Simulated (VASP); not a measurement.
# ZnIr (P-6m2) in VASP: notebook

ZnIr is run at these levels: PBEsol; tasks: single point, relaxation of shape and atoms at fixed volume.

Program: VASP 6.6.1. These are calculated values, not measurements. Logs are shortened: lines on timing, memory, paths and dates and some standing lists are left out, and cuts for length are marked.

## (1) The cell of the first run

It takes space group P-6m2 (No. 187, hexagonal). Conventional cell: a = 2.678 Å, b = 2.678 Å, c = 4.030 Å, α = 90.00°, β = 90.00°, γ = 120.00°. Zn (site symmetry -6m2) has 6 Ir at 2.54 Å and 6 Zn at 2.68 Å within 3.4 Å. Within 3.4 Å of Ir (site symmetry -6m2) lie 6 Zn at 2.54 Å and 6 Ir at 2.68 Å.

## (2) Single point, PBEsol (12.52 Å³/atom)

INCAR

```
PREC = Accurate
ENCUT = 520
EDIFF = 1E-6
ISMEAR = -1
SIGMA = 0.05
LREAL = False
LASPH = True
NELM = 60
ALGO = Normal
ISIF = 2
LWAVE = False
LCHARG = True
GGA = PS
LELF = True
LVHAR = True
NBANDS = 18
```

KPOINTS

```
Automatic mesh
0
Gamma
  15 15 9
```

POSCAR

```
ZnIr
1.0
    2.6779799871      0.0000000000      0.0000000000
   -1.3389899935      2.3191986996      0.0000000000
    0.0000000000      0.0000000000      4.0302496962
Zn Ir
1 1
Direct
    0.6666666667      0.3333333333      0.5000000000
    0.0000000000      0.0000000000      0.0000000000
```

Potentials or basis: VASP PAW PBE potentials, release 64 (Zn, Ir).

Run with:

```sh
cat potpaw_PBE.64/Zn/POTCAR potpaw_PBE.64/Ir/POTCAR > POTCAR
mpirun -np 1 vasp_std > vasp.out
```

OUTCAR:

```text
PREC = Accurate
   ENCUT = 520
   EDIFF = 1E-6
   ISMEAR = -1
   LREAL = False
   LASPH = True
   NELM = 60
   ISIF = 2
   GGA = PS

 ion  position               nearest neighbor table
   1  0.667  0.333  0.500-   2 2.54   2 2.54   2 2.54   2 2.54   2 2.54   2 2.54
   2  0.000  0.000  0.000-   1 2.54   1 2.54   1 2.54   1 2.54   1 2.54   1 2.54

  LATTYP: Found a hexagonal cell.
 ALAT       =     2.6779799871
 C/A-ratio  =     1.5049588554

  Lattice vectors:

 A1 = (   2.6779799871,   0.0000000000,   0.0000000000)
 A2 = (  -1.3389899935,   2.3191986996,   0.0000000000)
 A3 = (   0.0000000000,   0.0000000000,   4.0302496962)

Analysis of symmetry for initial positions (statically):
=====================================================================
 Subroutine PRICEL returns:
 Original cell was already a primitive cell.

 Routine SETGRP: Setting up the symmetry group for a
 hexagonal supercell.

 Subroutine GETGRP returns: Found 12 space group operations
 (whereof 12 operations were pure point group operations)
 out of a pool of 24 trial point group operations.

The static configuration has the point symmetry D_3h.

Analysis of symmetry for dynamics (positions and initial velocities):
=====================================================================
 Subroutine PRICEL returns:
 Original cell was already a primitive cell.

 Routine SETGRP: Setting up the symmetry group for a
 hexagonal supercell.

 Subroutine GETGRP returns: Found 12 space group operations
 (whereof 12 operations were pure point group operations)
 out of a pool of 24 trial point group operations.

The dynamic configuration has the point symmetry D_3h.

 Subroutine INISYM returns: Found 12 space group operations
 (whereof 12 operations are pure point group operations),
 and found     1 'primitive' translations

----------------------------------------------------------------------------------------

                                     Primitive cell

  volume of cell :      25.0309

  direct lattice vectors                    reciprocal lattice vectors
     2.677979987  0.000000000  0.000000000     0.373415785  0.215591704  0.000000000
[... 73 lines left out ...]
   ions per type =               1   1
   NGX,Y,Z   is equivalent  to a cutoff of  12.42, 12.42, 12.37 a.u.
   NGXF,Y,Z  is equivalent  to a cutoff of  24.83, 24.83, 24.75 a.u.
 SYSTEM =  unknown system
   PREC   = accura    normal or accurate (medium, high low for compatibility)
   ISTART =      0    job   : 0-new  1-cont  2-samecut
   ICHARG =      2    charge: 1-file 2-atom 10-const
   ISPIN  =      1    spin polarized calculation?
   LNONCOLLINEAR =      F non collinear calculations
   LSORBIT =      F    spin-orbit coupling
   LASPH  =      T    aspherical Exc in radial PAW
   ENCUT  =  520.0 eV  38.22 Ry    6.18 a.u.   4.98  4.98  7.49*2*pi/ulx,y,z
   NELM   =     60;   NELMIN=  2; NELMDL= -5     # of ELM steps
   EDIFF  = 0.1E-05   stopping-criterion for ELM
   LREAL  =      F    real-space projection
   EDIFFG = 0.1E-04   stopping-criterion for IOM
   NSW    =      0    number of steps for IOM
   IBRION =     -1    ionic relax: 0-MD 1-quasi-New 2-CG
   NFREE  =      0    steps in history (QN), initial steepest desc. (CG)
   ISIF   =      2    stress and relaxation
   ISYM   =      2    0-nonsym 1-usesym 2-fastsym
   POTIM  = 0.5000    time-step for ionic-motion
   TEBEG  =    0.0;   TEEND  =   0.0 temperature during run
   PSTRESS=    0.0 pullay stress
   NELECT =      21.0000    total number of electrons
   NUPDOWN=      -1.0000    fix difference up-down
   EMIN   =  10.00;   EMAX   =-10.00  energy-range for DOS
   EFERMI =   0.00;   METHOD = LEGACY
   ISMEAR =    -1;   SIGMA  =   0.05  broadening in eV -4-tet -1-fermi 0-gaus
   EFERMI_NEDOS =   21; number of points for ismear=-14 and -15
   IALGO  =     38    algorithm
   IMIX   =      4    mixing-type and parameters
     AMIX     =   0.40;   BMIX     =  1.00
     AMIX_MAG =   1.60;   BMIX_MAG =  1.00
  volume/ion in A,a.u.               =      12.52        84.46
  Fermi-wavevector in a.u.,A,eV,Ry     =   1.544029  2.917792 32.436646  2.384026
  Thomas-Fermi vector in A             =   2.649608
   LORBIT       =      0    0 simple, 1 ext, 2 COOP (PROOUT), +10 PAW based schemes
   GGA     = PS    functional components
   LHFCALC =     F    Hartree Fock is set to
   AEXX    =    0.0000 exact exchange contribution
   IVDW    =     0    specifies the selected vdW correction
   LEPSILON=     F    determine dielectric tensor
   LRPA    =     F    only Hartree local field effects (RPA)
 non-spin polarized calculation
  energy-cutoff  :      520.00
  volume of cell :       25.03
 maximum number of plane-waves:       693
 NGX is ok and might be reduce to    20
   NGX =  9   NGY =  9   NGZ = 15

 number of electron      21.0000013 magnetization

 Free energy of the ion-electron system (eV)
  ---------------------------------------------------
  ext. energy  EPLUGINS =         0.00000000
  ---------------------------------------------------
  free energy    TOTEN  =       -11.54800236 eV

  energy without entropy =      -11.53673596  energy(sigma->0) =      -11.54236916

 E-fermi :   7.6494     XC(G=0): -13.8251

 val. band max:        7.6369836051   @ k =   0.2667   0.0667   0.2222
 cond. band min:       7.6534560269   @ k =   0.1333   0.0667   0.3333
 fundamental gap:      0.0164724218
 Fermi energy:         7.6493515446

 k-point     1 :       0.0000    0.0000    0.0000
  band No.  band energies     occupation
      1      -3.9055      2.00000
      2      -0.8895      2.00000
      3       0.2170      2.00000
      4       0.2170      2.00000
      5       0.6061      2.00000
      6       0.6061      2.00000
[... 481 lines left out ...]
      5       0.4111      2.00000
      6       2.5417      2.00000
[... 10 lines left out ...]
     17      21.8463      0.00000
     18      24.0796      0.00000

 [... further k-points ...]
[... 5 lines left out ...]
  --------------------------------------------------------------------------------------
  -------------------------------------------------------------------------------------
  Total        4.3407683      4.3407683      4.3927987      0.0000000      0.0000000      0.0000000
  in kB      277.8433152    277.8433152    281.1736693      0.0000000      0.0000000      0.0000000
  external PRESSURE =     278.9534332 kB  Pullay stress =       0.0000000 kB

 VOLUME and BASIS-vectors are now :
 -----------------------------------------------------------------------------
  energy-cutoff  :      520.00
  volume of cell :       25.03
      direct lattice vectors                 reciprocal lattice vectors
     2.677979987  0.000000000  0.000000000     0.373415785  0.215591704  0.000000000
    -1.338989994  2.319198700  0.000000000     0.000000000  0.431183408  0.000000000
     0.000000000  0.000000000  4.030249696     0.000000000  0.000000000  0.248123584

 POSITION                                       TOTAL-FORCE (eV/Angst)
 -----------------------------------------------------------------------------------
      1.33899      0.77307      2.01512         0.000000      0.000000      0.000000
      0.00000      0.00000      0.00000        -0.000000      0.000000      0.000000
 -----------------------------------------------------------------------------------
    total drift:                                0.000003     -0.000002      0.000000

  FREE ENERGIE OF THE ION-ELECTRON SYSTEM (eV)
  ---------------------------------------------------
  free  energy   TOTEN  =       -11.5480023551 eV

  energy  without entropy=      -11.5367359582  energy(sigma->0) =      -11.54236916
```

stdout:

```text
POSCAR found type information on POSCAR ZnIr
 POSCAR found :  2 types and       2 ions
 scaLAPACK will be used
 -----------------------------------------------------------------------------
|                                                                             |
|                                                                             |
|     You enforced a specific xc type in the INCAR file but a different       |
|     I HOPE YOU KNOW WHAT YOU ARE DOING!                                     |
|                                                                             |
 -----------------------------------------------------------------------------

 LDA part: xc-table for (Slater+PW92), standard interpolation
 POSCAR, INCAR and KPOINTS ok, starting setup
 FFT: planning ... GRIDC
 FFT: planning ... GRID_SOFT
 FFT: planning ... GRID
 WAVECAR not read
 entering main loop
```

Run time: 20 s. Hardware: 1 thread of Intel Xeon 6975P-C (Granite Rapids), shared host; peak memory 0.18 GiB.

What came out:

- Free energy: -11.5480 eV
- Pressure: 27.9 GPa
- Band gap on the k mesh: zero (an odd number of electrons leaves a band half filled)

Stress tensor (GPa, compression positive):
```
27.78  0.00  0.00
 0.00 27.78  0.00
 0.00  0.00 28.12
```

Caveat: the cell differs from its parent crystal (volume scaled by 0.9); the PAW data sets were made with another functional, which shifts forces and pressure a little; spin-orbit coupling is left out, which moves the levels of the heavy elements.

## (3) Single point, PBEsol

This run uses another cell than the first one, of 13.91 Å³/atom.

INCAR

```
SYSTEM = ZnIr
ALGO     = Normal         ! electronic algorithm
EDIFF    = 1E-6           ! SCF threshold, eV
ENCUT    = 520            ! plane-wave cutoff, eV
GGA      = PS             ! functional
ISIF     = 2              ! what is computed and relaxed
ISMEAR   = -1             ! smearing method
LASPH    = .TRUE.         ! aspherical terms in the spheres
LCHARG   = .TRUE.         ! write CHGCAR
LELF     = .TRUE.         ! ELF
LREAL    = .FALSE.        ! projectors in reciprocal space
LVHAR    = .TRUE.       
LWAVE    = .FALSE.        ! write WAVECAR
NBANDS   = 18             ! bands
NELM     = 60             ! most SCF steps
PREC     = Accurate       ! precision mode
SIGMA    = 0.05           ! smearing width, eV
```

KPOINTS

```
k-points
0
G
  15 15 9
  0 0 0
```

POSCAR

```
ZnIr
1.0
    2.7748519876      0.0000000000      0.0000000000
   -1.3874259938      2.4030923130      0.0000000000
    0.0000000000      0.0000000000      4.1708488715
Zn Ir
1 1
Direct
    0.6666666667      0.3333333333      0.5000000000
    0.0000000000      0.0000000000      0.0000000000
```

Potentials or basis: VASP PAW PBE potentials, release 64 (Zn, Ir).

Run with:

```sh
cat potpaw_PBE.64/Zn/POTCAR potpaw_PBE.64/Ir/POTCAR > POTCAR
mpirun -np 1 vasp_std > vasp.out
```

It took 19 s on 1 thread of Intel Xeon 6975P-C (Granite Rapids), shared host; peak memory 0.2 GiB.

The run converged. Its results:

* Free energy: -11.7383 eV
* Pressure: -3.0 GPa
* Band gap on the k mesh: zero (an odd number of electrons leaves a band half filled)

Stress tensor (GPa, compression positive):
```
-3.08  0.00  0.00
 0.00 -3.08  0.00
 0.00  0.00 -2.85
```

Levels at points of the mesh, in eV from the Fermi level:
```tsv
k point	band 6	band 7	band 8	band 9	band 10	band 11	band 12	band 13	band 14	band 15
(0.00, 0.00, 0.00)	-6.71	-4.93	-2.62	-2.62	-0.72	-0.03	-0.03	5.50	15.00	16.76
```

Caveat: the PAW data sets were made with another functional, which shifts forces and pressure a little; spin-orbit coupling is left out, which moves the levels of the heavy elements.

(Continued in part 2 of 2.)
